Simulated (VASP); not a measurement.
# TiHg (P4/mmm) in VASP: notebook

Runs on TiHg. Level: PBEsol. Tasks: single point.

All numbers are computed with VASP 6.6.1; they aren't measurements. Logs are shortened: lines on timing, memory, paths and dates and some standing lists are left out, and cuts for length are marked.

## 1. The cell of the first run

It takes space group P4/mmm (No. 123, tetragonal). Conventional cell: a = 3.084 Å, b = 3.084 Å, c = 4.041 Å, α = 90.00°, β = 90.00°, γ = 90.00°. Ti (site symmetry 4/mmm) has 8 Hg at 2.97 Å and 6 Ti at 3.08 to 4.04 Å within 4.1 Å. Hg (site symmetry 4/mmm) has 8 Ti at 2.97 Å and 6 Hg at 3.08 to 4.04 Å within 4.1 Å.

## 2. Single point, PBEsol (strain +0.025 along x and y, +0.000 along z)

File INCAR:

```
ALGO = Fast ; EDIFF = 1E-7
ENCUT = 520 ; GGA = PS
ISIF = 2 ; ISMEAR = 0
LASPH = T ; LCHARG = T
LELF = T ; LREAL = F
LVHAR = T ; LWAVE = F
NBANDS = 19 ; NELM = 60
PREC = Accurate ; SIGMA = 0.15
```

File KPOINTS:

```
k-points
0
Gamma
  16 16 12
```

File POSCAR:

```
TiHg
1.0
    3.0842250000      0.0000000000      0.0000000000
    0.0000000000      3.0842250000      0.0000000000
    0.0000000000      0.0000000000      4.0410000000
Ti Hg
1 1
Direct
    0.5000000000      0.5000000000      0.5000000000
    0.0000000000      0.0000000000      0.0000000000
```

Potentials or basis: VASP PAW PBE potentials, release 64 (Ti_sv, Hg).

The run is started by

```bash
$ cat potpaw_PBE.64/Ti_sv/POTCAR potpaw_PBE.64/Hg/POTCAR > POTCAR
$ mpirun -np 1 vasp_std > vasp.out
```

OUTCAR:

```text
EDIFF = 1E-7
   ENCUT = 520
   GGA = PS
   ISIF = 2
   ISMEAR = 0
   LASPH = T
   LREAL = F
   NELM = 60
   PREC = Accurate

 ion  position               nearest neighbor table
   1  0.500  0.500  0.500-   2 2.97   2 2.97   2 2.97   2 2.97   2 2.97   2 2.97   2 2.97   2 2.97

   2  0.000  0.000  0.000-   1 2.97   1 2.97   1 2.97   1 2.97   1 2.97   1 2.97   1 2.97   1 2.97

  LATTYP: Found a simple tetragonal cell.
 ALAT       =     3.0842250000
 C/A-ratio  =     1.3102156944

  Lattice vectors:

 A1 = (   3.0842250000,   0.0000000000,   0.0000000000)
 A2 = (   0.0000000000,   3.0842250000,   0.0000000000)
 A3 = (   0.0000000000,   0.0000000000,   4.0410000000)

Analysis of symmetry for initial positions (statically):
=====================================================================
 Subroutine PRICEL returns:
 Original cell was already a primitive cell.

 Routine SETGRP: Setting up the symmetry group for a
 simple tetragonal supercell.

 Subroutine GETGRP returns: Found 16 space group operations
 (whereof 16 operations were pure point group operations)
 out of a pool of 16 trial point group operations.

The static configuration has the point symmetry D_4h.

Analysis of symmetry for dynamics (positions and initial velocities):
=====================================================================
 Subroutine PRICEL returns:
 Original cell was already a primitive cell.

 Routine SETGRP: Setting up the symmetry group for a
 simple tetragonal supercell.

 Subroutine GETGRP returns: Found 16 space group operations
 (whereof 16 operations were pure point group operations)
 out of a pool of 16 trial point group operations.

The dynamic configuration has the point symmetry D_4h.

 Subroutine INISYM returns: Found 16 space group operations
 (whereof 16 operations are pure point group operations),
 and found     1 'primitive' translations

----------------------------------------------------------------------------------------

                                     Primitive cell

  volume of cell :      38.4398

  direct lattice vectors                    reciprocal lattice vectors
     3.084225000  0.000000000  0.000000000     0.324230560  0.000000000  0.000000000
     0.000000000  3.084225000  0.000000000     0.000000000  0.324230560  0.000000000
     0.000000000  0.000000000  4.041000000     0.000000000  0.000000000  0.247463499

  length of vectors
     3.084225000  3.084225000  4.041000000     0.324230560  0.324230560  0.247463499

  position of ions in fractional coordinates (direct lattice)
     0.500000000  0.500000000  0.500000000
     0.000000000  0.000000000  0.000000000

  ion indices of the primitive-cell ions
   primitive index   ion index
                 1           1
                 2           2

----------------------------------------------------------------------------------------

 KPOINTS: k-points

Automatic generation of k-mesh.
 Grid dimensions read from file:
 generate k-points for:   16   16   12

 Generating k-lattice:

  Cartesian coordinates                     Fractional coordinates (reciprocal lattice)
     0.020264410  0.000000000  0.000000000     0.062500000  0.000000000  0.000000000
     0.000000000  0.020264410  0.000000000     0.000000000  0.062500000  0.000000000
     0.000000000  0.000000000  0.020621958     0.000000000  0.000000000  0.083333333

  Length of vectors
     0.020264410  0.020264410  0.020621958

  Shift w.r.t. Gamma in fractional coordinates (k-lattice)
     0.000000000  0.000000000  0.000000000

 Subroutine IBZKPT returns following result:
 ===========================================

 Found    315 irreducible k-points:

 Following reciprocal coordinates:
            Coordinates               Weight
  0.000000  0.000000  0.000000      1.000000
  0.062500  0.000000  0.000000      4.000000
  0.125000  0.000000  0.000000      4.000000
  0.187500  0.000000  0.000000      4.000000
  0.250000  0.000000  0.000000      4.000000
  0.312500  0.000000  0.000000      4.000000
[... 16 lines left out ...]
  0.437500  0.125000  0.000000      8.000000
  0.500000  0.125000  0.000000      4.000000
 [... further k-points ...]
   k-points           NKPTS =    315   k-points in BZ     NKDIM =    315   number of bands    NBANDS=     19
   number of dos      NEDOS =    301   number of ions     NIONS =      2
   total plane-waves  NPLWV =  17280
   dimension x,y,z NGX =    24 NGY =   24 NGZ =   30
   dimension x,y,z NGXF=    48 NGYF=   48 NGZF=   60
   ions per type =               1   1
   NGX,Y,Z   is equivalent  to a cutoff of  12.94, 12.94, 12.34 a.u.
   NGXF,Y,Z  is equivalent  to a cutoff of  25.87, 25.87, 24.68 a.u.
 SYSTEM =  unknown system
   PREC   = accura    normal or accurate (medium, high low for compatibility)
   ISTART =      0    job   : 0-new  1-cont  2-samecut
   ICHARG =      2    charge: 1-file 2-atom 10-const
   ISPIN  =      1    spin polarized calculation?
   LNONCOLLINEAR =      F non collinear calculations
   LSORBIT =      F    spin-orbit coupling
   LASPH  =      T    aspherical Exc in radial PAW
   ENCUT  =  520.0 eV  38.22 Ry    6.18 a.u.   5.73  5.73  7.51*2*pi/ulx,y,z
   NELM   =     60;   NELMIN=  2; NELMDL= -5     # of ELM steps
   EDIFF  = 0.1E-06   stopping-criterion for ELM
   LREAL  =      F    real-space projection
   EDIFFG = 0.1E-05   stopping-criterion for IOM
   NSW    =      0    number of steps for IOM
   IBRION =     -1    ionic relax: 0-MD 1-quasi-New 2-CG
   NFREE  =      0    steps in history (QN), initial steepest desc. (CG)
   ISIF   =      2    stress and relaxation
   ISYM   =      2    0-nonsym 1-usesym 2-fastsym
   POTIM  = 0.5000    time-step for ionic-motion
   TEBEG  =    0.0;   TEEND  =   0.0 temperature during run
   PSTRESS=    0.0 pullay stress
   NELECT =      24.0000    total number of electrons
   NUPDOWN=      -1.0000    fix difference up-down
   EMIN   =  10.00;   EMAX   =-10.00  energy-range for DOS
   EFERMI =   0.00;   METHOD = LEGACY
   ISMEAR =     0;   SIGMA  =   0.15  broadening in eV -4-tet -1-fermi 0-gaus
   EFERMI_NEDOS =   21; number of points for ismear=-14 and -15
   IALGO  =     68    algorithm
   IMIX   =      4    mixing-type and parameters
     AMIX     =   0.40;   BMIX     =  1.00
     AMIX_MAG =   1.60;   BMIX_MAG =  1.00
  volume/ion in A,a.u.               =      19.22       129.70
  Fermi-wavevector in a.u.,A,eV,Ry     =   1.399217  2.644136 26.637580  1.957807
  Thomas-Fermi vector in A             =   2.522298
   LORBIT       =      0    0 simple, 1 ext, 2 COOP (PROOUT), +10 PAW based schemes
   GGA     = PS    functional components
   LHFCALC =     F    Hartree Fock is set to
   AEXX    =    0.0000 exact exchange contribution
   IVDW    =     0    specifies the selected vdW correction
   LEPSILON=     F    determine dielectric tensor
   LRPA    =     F    only Hartree local field effects (RPA)
 non-spin polarized calculation
 RMM-DIIS sequential band-by-band and
 Gauss-broadening in eV      SIGMA  =   0.15
  energy-cutoff  :      520.00
  volume of cell :       38.44
 maximum number of plane-waves:      1054
 NGX is ok and might be reduce to    24
   NGX = 11   NGY = 11   NGZ = 15

 number of electron      24.0000009 magnetization

 Free energy of the ion-electron system (eV)
  ---------------------------------------------------
  ext. energy  EPLUGINS =         0.00000000
  ---------------------------------------------------
  free energy    TOTEN  =        -9.10814470 eV

  energy without entropy =       -9.07386632  energy(sigma->0) =       -9.09100551

 E-fermi :   5.7947     XC(G=0): -11.6872

 val. band max:        5.7925252118   @ k =   0.3125   0.1250   0.0833
 cond. band min:       5.7951510711   @ k =   0.3125   0.0625   0.2500
 fundamental gap:      0.0026258593
 Fermi energy:         5.7947006789

 k-point     1 :       0.0000    0.0000    0.0000
  band No.  band energies     occupation
      1     -51.1626      2.00000
      2     -27.6387      2.00000
      3     -27.3366      2.00000
      4     -27.3366      2.00000
      5      -3.2432      2.00000
      6      -2.4440      2.00000
[... 11 lines left out ...]
     18      13.9098      0.00000
     19      13.9098      0.00000

 k-point     2 :       0.0625    0.0000    0.0000
  band No.  band energies     occupation
      1     -51.1618      2.00000
      2     -27.6380      2.00000
      3     -27.3446      2.00000
      4     -27.3360      2.00000
      5      -3.1672      2.00000
      6      -2.4116      2.00000
[... 11 lines left out ...]
     18      13.7224      0.00000
     19      14.0566      0.00000

 k-point     3 :       0.1250    0.0000    0.0000
  band No.  band energies     occupation
      1     -51.1596      2.00000
      2     -27.6359      2.00000
      3     -27.3674      2.00000
      4     -27.3341      2.00000
      5      -2.9575      2.00000
      6      -2.3022      2.00000
[... 11 lines left out ...]
     18      13.5487      0.00000
     19      14.4776      0.00000

 k-point     4 :       0.1875    0.0000    0.0000
  band No.  band energies     occupation
      1     -51.1563      2.00000
      2     -27.6327      2.00000
      3     -27.4012      2.00000
      4     -27.3314      2.00000
      5      -2.6927      2.00000
      6      -2.0552      2.00000
[... 11 lines left out ...]
     18      13.4634      0.00000
     19      15.1278      0.00000

 k-point     5 :       0.2500    0.0000    0.0000
  band No.  band energies     occupation
      1     -51.1524      2.00000
      2     -27.6290      2.00000
      3     -27.4410      2.00000
      4     -27.3281      2.00000
      5      -2.4911      2.00000
      6      -1.7645      2.00000
[... 11 lines left out ...]
     18      13.4130      0.00000
     19      15.9583      0.00000

 k-point     6 :       0.3125    0.0000    0.0000
  band No.  band energies     occupation
      1     -51.1486      2.00000
      2     -27.6252      2.00000
      3     -27.4805      2.00000
      4     -27.3249      2.00000
      5      -2.3619      2.00000
      6      -1.6357      2.00000
[... 11 lines left out ...]
     18      13.4047      0.00000
     19      16.9275      0.00000

 k-point     7 :       0.3750    0.0000    0.0000
  band No.  band energies     occupation
      1     -51.1453      2.00000
      2     -27.6221      2.00000
      3     -27.5138      2.00000
      4     -27.3221      2.00000
      5      -2.2755      2.00000
      6      -1.7263      2.00000
[... 11 lines left out ...]
     18      13.4592      0.00000
     19      17.1991      0.00000

 k-point     8 :       0.4375    0.0000    0.0000
  band No.  band energies     occupation
      1     -51.1431      2.00000
      2     -27.6199      2.00000
      3     -27.5360      2.00000
      4     -27.3202      2.00000
      5      -2.2236      2.00000
      6      -1.7991      2.00000
[... 256 lines left out ...]
 k-point    20 :       0.2500    0.1250    0.0000
  band No.  band energies     occupation
      1     -51.1495      2.00000
      2     -27.6259      2.00000
      3     -27.4377      2.00000
      4     -27.3579      2.00000
      5      -2.1850      2.00000
      6      -1.7178      2.00000
[... 11 lines left out ...]
     18      12.9628      0.00000
     19      14.5063      0.00000

 k-point    21 :       0.3125    0.1250    0.0000
  band No.  band energies     occupation
      1     -51.1457      2.00000
      2     -27.6220      2.00000
      3     -27.4769      2.00000
      4     -27.3544      2.00000
      5      -2.0798      2.00000
      6      -1.6211      2.00000
[... 11 lines left out ...]
     18      13.1557      0.00000
     19      15.0703      0.00000

 k-point    22 :       0.3750    0.1250    0.0000
  band No.  band energies     occupation
      1     -51.1424      2.00000
      2     -27.6188      2.00000
      3     -27.5100      2.00000
      4     -27.3514      2.00000
      5      -2.0017      2.00000
      6      -1.7370      2.00000
[... 11 lines left out ...]
     18      13.3512      0.00000
     19      15.7631      0.00000

 k-point    23 :       0.4375    0.1250    0.0000
  band No.  band energies     occupation
      1     -51.1402      2.00000
      2     -27.6166      2.00000
      3     -27.5320      2.00000
      4     -27.3493      2.00000
      5      -1.9493      2.00000
      6      -1.8124      2.00000
[... 11 lines left out ...]
     18      13.7925      0.00000
     19      16.3663      0.00000

 k-point    24 :       0.5000    0.1250    0.0000
  band No.  band energies     occupation
      1     -51.1394      2.00000
      2     -27.6158      2.00000
      3     -27.5397      2.00000
      4     -27.3486      2.00000
      5      -1.9301      2.00000
      6      -1.8384      2.00000
[... 11 lines left out ...]
     18      14.5428      0.00000
     19      15.4825      0.00000

 [... further k-points ...]

------------------------ aborting loop because EDIFF is reached ----------------------------------------

  FORCE on cell =-STRESS in cart. coord.  units (eV):
  Direction    XX          YY          ZZ          XY          YZ          ZX
  --------------------------------------------------------------------------------------
  -------------------------------------------------------------------------------------
  Total       -1.8196937     -1.8196937     -1.5516896      0.0000000     -0.0000000      0.0000000
  in kB      -75.8451659    -75.8451659    -64.6747098      0.0000000     -0.0000000      0.0000000
  external PRESSURE =     -72.1216805 kB  Pullay stress =       0.0000000 kB

 VOLUME and BASIS-vectors are now :
 -----------------------------------------------------------------------------
  energy-cutoff  :      520.00
  volume of cell :       38.44
      direct lattice vectors                 reciprocal lattice vectors
     3.084225000  0.000000000  0.000000000     0.324230560  0.000000000  0.000000000
     0.000000000  3.084225000  0.000000000     0.000000000  0.324230560  0.000000000
     0.000000000  0.000000000  4.041000000     0.000000000  0.000000000  0.247463499

 POSITION                                       TOTAL-FORCE (eV/Angst)
 -----------------------------------------------------------------------------------
      1.54211      1.54211      2.02050         0.000000      0.000000      0.000000
      0.00000      0.00000      0.00000         0.000000      0.000000      0.000000
 -----------------------------------------------------------------------------------
    total drift:                                0.000000      0.000000     -0.000000

  FREE ENERGIE OF THE ION-ELECTRON SYSTEM (eV)
  ---------------------------------------------------
  free  energy   TOTEN  =        -9.1081447043 eV

  energy  without entropy=       -9.0738663155  energy(sigma->0) =       -9.09100551
```

Wall time 7.9 min (1 thread of Oxide Virtual Turin-like, shared host); peak memory 0.31 GiB.

Results:

| Item | Value |
| --- | --- |
| Free energy | -9.1081 eV |
| Pressure | -7.2 GPa |
| Band gap on the k mesh | zero (bands 12 and 13 overlap by 0.89 eV) |

Levels at points of the mesh, in eV from the Fermi level:
| k point | band 10 | band 11 | band 12 | band 13 | band 14 | band 15 |
| --- | --- | --- | --- | --- | --- | --- |
| (0.00, 0.00, 0.00) | -6.47 | -0.38 | -0.24 | 1.47 | 1.80 | 1.80 |
| (0.50, 0.00, 0.00) | -3.67 | -3.66 | -0.87 | -0.37 | 1.06 | 1.61 |
| (0.50, 0.50, 0.00) | -2.26 | 0.16 | 0.16 | 1.13 | 1.13 | 1.21 |
| (0.00, 0.00, 0.50) | -6.22 | -4.50 | -0.65 | 0.85 | 1.08 | 1.08 |
| (0.50, 0.00, 0.50) | -3.67 | -1.59 | -0.79 | -0.23 | 1.53 | 1.81 |
| (0.50, 0.50, 0.50) | -1.91 | -1.62 | -1.62 | 0.83 | 1.57 | 2.91 |

Caveat: the cell differs from its parent crystal (strain +0.025 along x and y, +0.000 along z); the cell stands under tension; the PAW data sets were made with another functional, which shifts forces and pressure a little; spin-orbit coupling is left out, which moves the levels of the heavy elements.

(Continued in part 2 of 2.)
